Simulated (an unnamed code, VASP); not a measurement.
# RbPO3 (RbPO3 (Pnma)) in two plane-wave programs

Wanted: the spread between two codes on one cell, functional and k mesh. The structure shown is the end of the VASP relaxation below.

Program: the unnamed code. Level of theory: plane waves, with VASP 6.6.1 beside it; single point at r2SCAN. Results are calculated unless marked as measured.

### Step 1. Set-up

The structure is orthorhombic, space group Pnma (No. 62). Conventional cell: a = 4.542 Å, b = 6.149 Å, c = 12.802 Å, α = 90.00°, β = 90.00°, γ = 90.00°. Nearest to Rb lie 8 O at 2.89 to 3.45 Å and 1 P at 3.50 Å. P has 4 O at 1.48 to 1.62 Å nearest. O has 3 P at 1.61 to 3.03 Å and 2 Rb at 3.45 Å nearest. Nearest to O lie 1 P at 1.48 Å and 3 Rb at 2.89 to 3.06 Å. Farther neighbours and most contacts between anions are not listed.

### Step 2. VASP: relaxation, r2SCAN

This run makes the geometry at which the two programs are then compared.

Lines of VASP's logs that name or quote its potential files are left out.

Contents of INCAR:

```
SYSTEM = RbPO3
PREC = Accurate
ENCUT = 520
EDIFF = 1E-06
NELM = 120
ISMEAR = 0
SIGMA = 0.05
LREAL = Auto
ALGO = Normal
METAGGA = R2SCAN
LASPH = .TRUE.
NBANDS = 80
LORBIT = 11
LWAVE = .FALSE.
LCHARG = .FALSE.
KPAR = 2
NCORE = 2
IBRION = 2
NSW = 40
ISIF = 3
EDIFFG = -0.02
POTIM = 0.4
```

Contents of POSCAR:

```
RbPO3
1.0
    4.5177697000      0.0000000000      0.0000000000
    0.0000000000      6.0976095000      0.0000000000
    0.0000000000      0.0000000000     12.7584723000
Rb P O
4 4 12
Direct
    0.2280239400      0.7500000000      0.5954213000
    0.7280239400      0.7500000000      0.9045787000
    0.7719760600      0.2500000000      0.4045787000
    0.2719760600      0.2500000000      0.0954213000
    0.6775186200      0.2500000000      0.6750562600
    0.1775186200      0.2500000000      0.8249437400
    0.3224813800      0.7500000000      0.3249437400
    0.8224813800      0.7500000000      0.1750562600
    0.3355081200      0.2500000000      0.7118588100
    0.8355081200      0.2500000000      0.7881411900
    0.6644918800      0.7500000000      0.2881411900
    0.1644918800      0.7500000000      0.2118588100
    0.2653352800      0.5397757100      0.3799823400
    0.7653352800      0.9602242900      0.1200176600
    0.7346647200      0.0397757100      0.6200176600
    0.2346647200      0.4602242900      0.8799823400
    0.7653352800      0.5397757100      0.1200176600
    0.2653352800      0.9602242900      0.3799823400
    0.2346647200      0.0397757100      0.8799823400
    0.7346647200      0.4602242900      0.6200176600
```

Contents of KPOINTS:

```
Automatic mesh
0
Gamma
4 3 2
0 0 0
```

PAW data sets: Rb_pv, P and O (PBE family, release 64).

Command:

```console
$ mpirun -np 4 vasp_std
```

Numbers of over 12 decimals in the logs are rounded to 6 here.

Log:

```text
[banner, memory and clock lines left out]
running    4 mpi-ranks, on    1 nodes
 distrk:  each k-point on    2 cores,    2 groups
 distr:  one band on    2 cores,    1 groups

 POSCAR found type information on POSCAR RbP O
 POSCAR found :  3 types and      20 ions
|                                                                             |
|               ----> ADVICE to this user running VASP <----                  |
|                                                                             |
|     You enforced a specific xc type in the INCAR file but a different       |
|     [... a line on the potential file left out ...]
|     I HOPE YOU KNOW WHAT YOU ARE DOING!                                     |
|                                                                             |

 LDA part: xc-table for (None), standard interpolation
 POSCAR, INCAR and KPOINTS ok, starting setup
 FFT: planning ... GRIDC
 FFT: planning ... GRID_SOFT
 FFT: planning ... GRID
 WAVECAR not read
 entering main loop
       N       E                     dE             d eps       ncg     rms          rms(c)
DAV:   1     0.867773787860E+03    0.86777E+03   -0.58392E+04  1920   0.140E+03
DAV:   2    -0.167184594701E+03   -0.10350E+04   -0.99619E+03  2376   0.348E+02
DAV:   3    -0.262276756737E+03   -0.95092E+02   -0.94667E+02  2288   0.114E+02
DAV:   4    -0.263789404029E+03   -0.15126E+01   -0.15081E+01  2440   0.149E+01
DAV:   5    -0.263813333450E+03   -0.23929E-01   -0.23908E-01  2376   0.176E+00    0.473E+01
DAV:   6    -0.210898655254E+03    0.52915E+02   -0.40393E+01  2424   0.303E+01    0.257E+01
DAV:   7    -0.212374053828E+03   -0.14754E+01   -0.19804E+01  2352   0.144E+01    0.770E+00
DAV:   8    -0.212199283060E+03    0.17477E+00   -0.43729E+00  2208   0.780E+00    0.322E+00
DAV:   9    -0.212130419779E+03    0.68863E-01   -0.93439E-01  2240   0.372E+00    0.106E+00
DAV:  10    -0.212153019201E+03   -0.22599E-01   -0.85109E-02  2128   0.127E+00    0.672E-01
DAV:  11    -0.212154932801E+03   -0.19136E-02   -0.37587E-03  2392   0.269E-01    0.310E-01
DAV:  12    -0.212156545471E+03   -0.16127E-02   -0.91363E-03  2104   0.465E-01    0.136E-01
DAV:  13    -0.212156401725E+03    0.14375E-03   -0.13179E-03  2544   0.190E-01    0.778E-02
DAV:  14    -0.212156376483E+03    0.25243E-04   -0.43655E-04  2312   0.797E-02    0.246E-02
DAV:  15    -0.212156369834E+03    0.66487E-05   -0.34584E-05  2160   0.213E-02    0.943E-03
DAV:  16    -0.212156364562E+03    0.52720E-05   -0.38453E-06  1864   0.105E-02    0.517E-03
DAV:  17    -0.212156363006E+03    0.15565E-05   -0.24281E-06  1856   0.646E-03    0.234E-03
DAV:  18    -0.212156362687E+03    0.31865E-06   -0.26204E-07  1264   0.260E-03
   1 F= -.21215636E+03 E0= -.21215636E+03  d E =-.212156E+03
[... from here on, the cycles between the ionic steps are left out ...]
   2 F= -.21216188E+03 E0= -.21216188E+03  d E =-.551689E-02
   3 F= -.21216190E+03 E0= -.21216190E+03  d E =-.553823E-02
   4 F= -.21216579E+03 E0= -.21216579E+03  d E =-.388767E-02
   5 F= -.21216593E+03 E0= -.21216593E+03  d E =-.402752E-02
   6 F= -.21216786E+03 E0= -.21216786E+03  d E =-.193580E-02
   7 F= -.21216797E+03 E0= -.21216797E+03  d E =-.203871E-02
   8 F= -.21216798E+03 E0= -.21216798E+03  d E =-.205219E-02
   9 F= -.21216857E+03 E0= -.21216857E+03  d E =-.589515E-03
 ZBRENT: can't locate minimum, use default step
 trial-energy change:   -0.000590  1 .order   -0.000561   -0.000626   -0.000496
 step:   1.3073(harm=  1.5717)  dis= 0.00249  next Energy=  -212.169487 (dE=-0.151E-02)
 bond charge predicted
       N       E                     dE             d eps       ncg     rms          rms(c)
DAV:   1    -0.212173322236E+03   -0.47520E-02   -0.50273E-01  1920   0.280E+00    0.455E-01
DAV:   2    -0.212170398791E+03    0.29234E-02   -0.15484E-02  2296   0.484E-01    0.181E-01
DAV:   3    -0.212169769497E+03    0.62929E-03   -0.19082E-03  2368   0.210E-01    0.818E-02
DAV:   4    -0.212169674614E+03    0.94883E-04   -0.29134E-04  2384   0.674E-02    0.394E-02
DAV:   5    -0.212169639677E+03    0.34937E-04   -0.74280E-05  2368   0.320E-02    0.126E-02
DAV:   6    -0.212169627096E+03    0.12580E-04   -0.56250E-06  2272   0.101E-02    0.852E-03
DAV:   7    -0.212169616415E+03    0.10681E-04   -0.18411E-06  1568   0.705E-03    0.238E-03
DAV:   8    -0.212169614357E+03    0.20580E-05   -0.46284E-07  1144   0.291E-03    0.115E-03
DAV:   9    -0.212169614059E+03    0.29821E-06   -0.88540E-08  1128   0.125E-03
  10 F= -.21216961E+03 E0= -.21216961E+03  d E =-.163343E-02
 curvature:  -1.50 expect dE=-0.509E-03 dE for cont linesearch -0.590E-04
 trial: gam=-0.05100 g(F)=  0.130E-03 g(S)=  0.208E-03 ort = 0.388E-03 (trialstep = 0.523E+00)
 search vector abs. value=  0.309E-03
 reached required accuracy - stopping structural energy minimisation
```

Parts of OUTCAR (step 2):

```text
ion  position               nearest neighbor table
   1  0.228  0.750  0.595-  15 2.86  20 2.86  15 2.91  20 2.91  18 3.04  13 3.04   9 3.43   9 3.43
                             7 3.48   5 3.80   5 3.80   5 4.06   5 4.06   6 4.23   6 4.23   3 4.41
   2  0.728  0.750  0.905-  16 2.86  19 2.86  16 2.91  19 2.91  17 3.04  14 3.04  10 3.43  10 3.43
                             8 3.48   6 3.80   6 3.80   6 4.06   6 4.06   5 4.23   5 4.23   4 4.41
   3  0.772  0.250  0.405-  13 2.86  18 2.86  13 2.91  18 2.91  15 3.04  20 3.04  11 3.43  11 3.43
                             5 3.48   7 3.80   7 3.80   7 4.06   7 4.06   8 4.23   8 4.23   1 4.41
   4  0.272  0.250  0.095-  14 2.86  17 2.86  14 2.91  17 2.91  16 3.04  19 3.04  12 3.43  12 3.43
                             6 3.48   8 3.80   8 3.80   8 4.06   8 4.06   7 4.23   7 4.23   2 4.41
   5  0.678  0.250  0.675-  15 1.48  20 1.48  10 1.61   9 1.61   3 3.48   1 3.80   1 3.80   1 4.06
                             1 4.06   2 4.23   2 4.23
   6  0.178  0.250  0.825-  16 1.48  19 1.48   9 1.61  10 1.61   4 3.48   2 3.80   2 3.80   2 4.06
                             2 4.06   1 4.23   1 4.23
   7  0.322  0.750  0.325-  13 1.48  18 1.48  12 1.61  11 1.61   1 3.48   3 3.80   3 3.80   3 4.06
                             3 4.06   4 4.23   4 4.23
   8  0.822  0.750  0.175-  14 1.48  17 1.48  11 1.61  12 1.61   2 3.48   4 3.80   4 3.80   4 4.06
                             4 4.06   3 4.23   3 4.23
   9  0.336  0.250  0.712-   6 1.61   5 1.61   1 3.43   1 3.43
  10  0.836  0.250  0.788-   5 1.61   6 1.61   2 3.43   2 3.43
  11  0.664  0.750  0.288-   8 1.61   7 1.61   3 3.43   3 3.43
  12  0.164  0.750  0.212-   7 1.61   8 1.61   4 3.43   4 3.43
  13  0.265  0.540  0.380-   7 1.48   3 2.86   3 2.91   1 3.04
  14  0.765  0.960  0.120-   8 1.48   4 2.86   4 2.91   2 3.04
  15  0.735  0.040  0.620-   5 1.48   1 2.86   1 2.91   3 3.04
  16  0.235  0.460  0.880-   6 1.48   2 2.86   2 2.91   4 3.04
  17  0.765  0.540  0.120-   8 1.48   4 2.86   4 2.91   2 3.04
  18  0.265  0.960  0.380-   7 1.48   3 2.86   3 2.91   1 3.04
  19  0.235  0.040  0.880-   6 1.48   2 2.86   2 2.91   4 3.04
  20  0.735  0.460  0.620-   5 1.48   1 2.86   1 2.91   3 3.04

  LATTYP: Found a simple orthorhombic cell.
 ALAT       =     4.5177697000
 B/A-ratio  =     1.3496946292
 C/A-ratio  =     2.8240643386

 Subroutine GETGRP returns: Found  8 space group operations
 (whereof  2 operations were pure point group operations)

The static configuration has the point symmetry S_2 .
 The point group associated with its full space group is D_2h.

 Found     12 irreducible k-points:

   k-points           NKPTS =     12   k-points in BZ     NKDIM =     12   number of bands    NBANDS=     80

   dimension x,y,z NGX =    36 NGY =   48 NGZ =   96
   dimension x,y,z NGXF=    72 NGYF=   96 NGZF=  192

   ENCUT  =  520.0 eV  38.22 Ry    6.18 a.u.   8.40 11.34 23.72*2*pi/ulx,y,z

   NELECT =     120.0000    total number of electrons

 k-points in reciprocal lattice and weights: Automatic mesh
   0.00000000  0.00000000  0.00000000       0.042
   0.25000000  0.00000000  0.00000000       0.083
   0.50000000  0.00000000  0.00000000       0.042
   0.00000000  0.33333333  0.00000000       0.083
   0.25000000  0.33333333  0.00000000       0.167
   0.50000000  0.33333333  0.00000000       0.083
   0.00000000  0.00000000  0.50000000       0.042
   0.25000000  0.00000000  0.50000000       0.083
   0.50000000  0.00000000  0.50000000       0.042
   0.00000000  0.33333333  0.50000000       0.083
   0.25000000  0.33333333  0.50000000       0.167
   0.50000000  0.33333333  0.50000000       0.083

 average (electrostatic) potential at core
       1 -16.3023       2 -16.3023       3 -16.3023       4 -16.3023       5 -93.6768
       6 -93.6768       7 -93.6768       8 -93.6768       9 -80.7134      10 -80.7134
      11 -80.7134      12 -80.7134      13 -78.4072      14 -78.4072      15 -78.4072
      16 -78.4072      17 -78.4072      18 -78.4072      19 -78.4072      20 -78.4072

 E-fermi :  -1.7286

 k-point     1 :       0.0000    0.0000    0.0000
  band No.  band energies     occupation
    ...
     56      -2.4931      2.00000
     57      -2.4352      2.00000
     58      -2.2687      2.00000
     59      -2.1137      2.00000
     60      -1.9752      2.00000
     61       3.5993      0.00000
     62       4.9321      0.00000
     63       5.4663      0.00000
     64       5.9603      0.00000
     65       6.0454      0.00000
    ...

 k-point     2 :       0.2500    0.0000    0.0000
  band No.  band energies     occupation
    ...
     56      -2.5275      2.00000
     57      -2.2365      2.00000
     58      -2.1713      2.00000
     59      -2.0504      2.00000
     60      -1.9734      2.00000
     61       4.3595      0.00000
     62       5.4312      0.00000
     63       5.6597      0.00000
     64       5.9280      0.00000
     65       6.1309      0.00000
    ...

 k-point     3 :       0.5000    0.0000    0.0000
  band No.  band energies     occupation
    ...
     56      -2.6585      2.00000
     57      -2.0239      2.00000
     58      -2.0239      2.00000
     59      -2.0028      2.00000
     60      -2.0028      2.00000
     61       5.6776      0.00000
     62       5.6776      0.00000
     63       5.8749      0.00000
     64       5.8749      0.00000
     65       6.1667      0.00000
    ...

  Total       -0.2768210     -0.0053451      0.1769073     -0.0000000      0.0000000      0.0000000
  in kB       -1.2406042     -0.0239548      0.7928298     -0.0000000      0.0000000      0.0000000
  external PRESSURE =      -0.1572431 kB  Pullay stress =       0.0000000 kB

  energy-cutoff  :      520.00
  volume of cell :      357.50
      direct lattice vectors                 reciprocal lattice vectors
     4.541577458  0.000000000  0.000000000     0.220187811  0.000000000  0.000000000
    -0.000000000  6.148943945  0.000000000    -0.000000000  0.162629552  0.000000000
     0.000000000  0.000000000 12.801742829     0.000000000  0.000000000  0.078114364

 POSITION                                       TOTAL-FORCE (eV/Angst)
 -----------------------------------------------------------------------------------
      1.03519      4.61171      7.62715        -0.009309      0.000000      0.004407
      3.30598      4.61171     11.57546        -0.009309      0.000000     -0.004407
      3.50639      1.53724      5.17459         0.009309      0.000000     -0.004407
      1.23560      1.53724      1.22628         0.009309      0.000000      0.004407
      3.07475      1.53724      8.64666         0.006948      0.000000     -0.009468
      0.80396      1.53724     10.55595         0.006948      0.000000      0.009468
      1.46682      4.61171      4.15508        -0.006948      0.000000      0.009468
      3.73761      4.61171      2.24579        -0.006948      0.000000     -0.009468
      1.52802      1.53724      9.11703        -0.013512      0.000000      0.006472
      3.79881      1.53724     10.08559        -0.013512      0.000000     -0.006472
      3.01356      4.61171      3.68472         0.013512      0.000000     -0.006472
      0.74277      4.61171      2.71615         0.013512      0.000000      0.006472
      1.21002      3.32915      4.85758         0.007929      0.011047     -0.001485
      3.48081      5.89426      1.54329         0.007929     -0.011047      0.001485
      3.33155      0.25468      7.94416        -0.007929      0.011047      0.001485
      1.06077      2.81979     11.25845        -0.007929     -0.011047     -0.001485
      3.48081      3.32915      1.54329         0.007929      0.011047      0.001485
      1.21002      5.89426      4.85758         0.007929     -0.011047     -0.001485
      1.06077      0.25468     11.25845        -0.007929      0.011047     -0.001485
      3.33155      2.81979      7.94416        -0.007929     -0.011047      0.001485
 -----------------------------------------------------------------------------------
    total drift:                               -0.000000      0.000000      0.000000

  FREE ENERGIE OF THE ION-ELECTRON SYSTEM (eV)
  ---------------------------------------------------
  free  energy   TOTEN  =      -212.1696140590 eV

  energy  without entropy=     -212.1696140590  energy(sigma->0) =     -212.16961406

 reached required accuracy - stopping structural energy minimisation

 total charge
# of ion       s       p       d       tot
------------------------------------------
    1        0.037   5.993   0.054   6.084
    2        0.037   5.993   0.054   6.084
    3        0.037   5.993   0.054   6.084
    4        0.037   5.993   0.054   6.084
    5        0.904   1.505   0.000   2.409
    6        0.904   1.505   0.000   2.409
    7        0.904   1.505   0.000   2.409
    8        0.904   1.505   0.000   2.409
    9        1.565   3.703   0.000   5.268
   10        1.565   3.703   0.000   5.268
   11        1.565   3.703   0.000   5.268
   12        1.565   3.703   0.000   5.268
   13        1.580   3.602   0.000   5.182
   14        1.580   3.602   0.000   5.182
   15        1.580   3.602   0.000   5.182
   16        1.580   3.602   0.000   5.182
   17        1.580   3.602   0.000   5.182
   18        1.580   3.602   0.000   5.182
   19        1.580   3.602   0.000   5.182
   20        1.580   3.602   0.000   5.182
--------------------------------------------------
tot         22.663  73.621   0.215  96.499

[... 3 further parts left out ...]
```

The run keeps the 8 symmetry operations of its start, so it cannot find a distortion of lower symmetry.

(Part 1 of 2 ends here.)

[Lines on the potential files, build, host, timing and source positions are cut from VASP's logs without a mark.]

[Logs are printed without paths, hosts, clocks, repeated set-up lines and the standing remarks that a program may print on its own settings, such as how far it seeks lower states.]

[Hosts, paths, dates, database ids (printed as entryN), source tags and the programs' standing remarks are cut or masked in the printed files.]
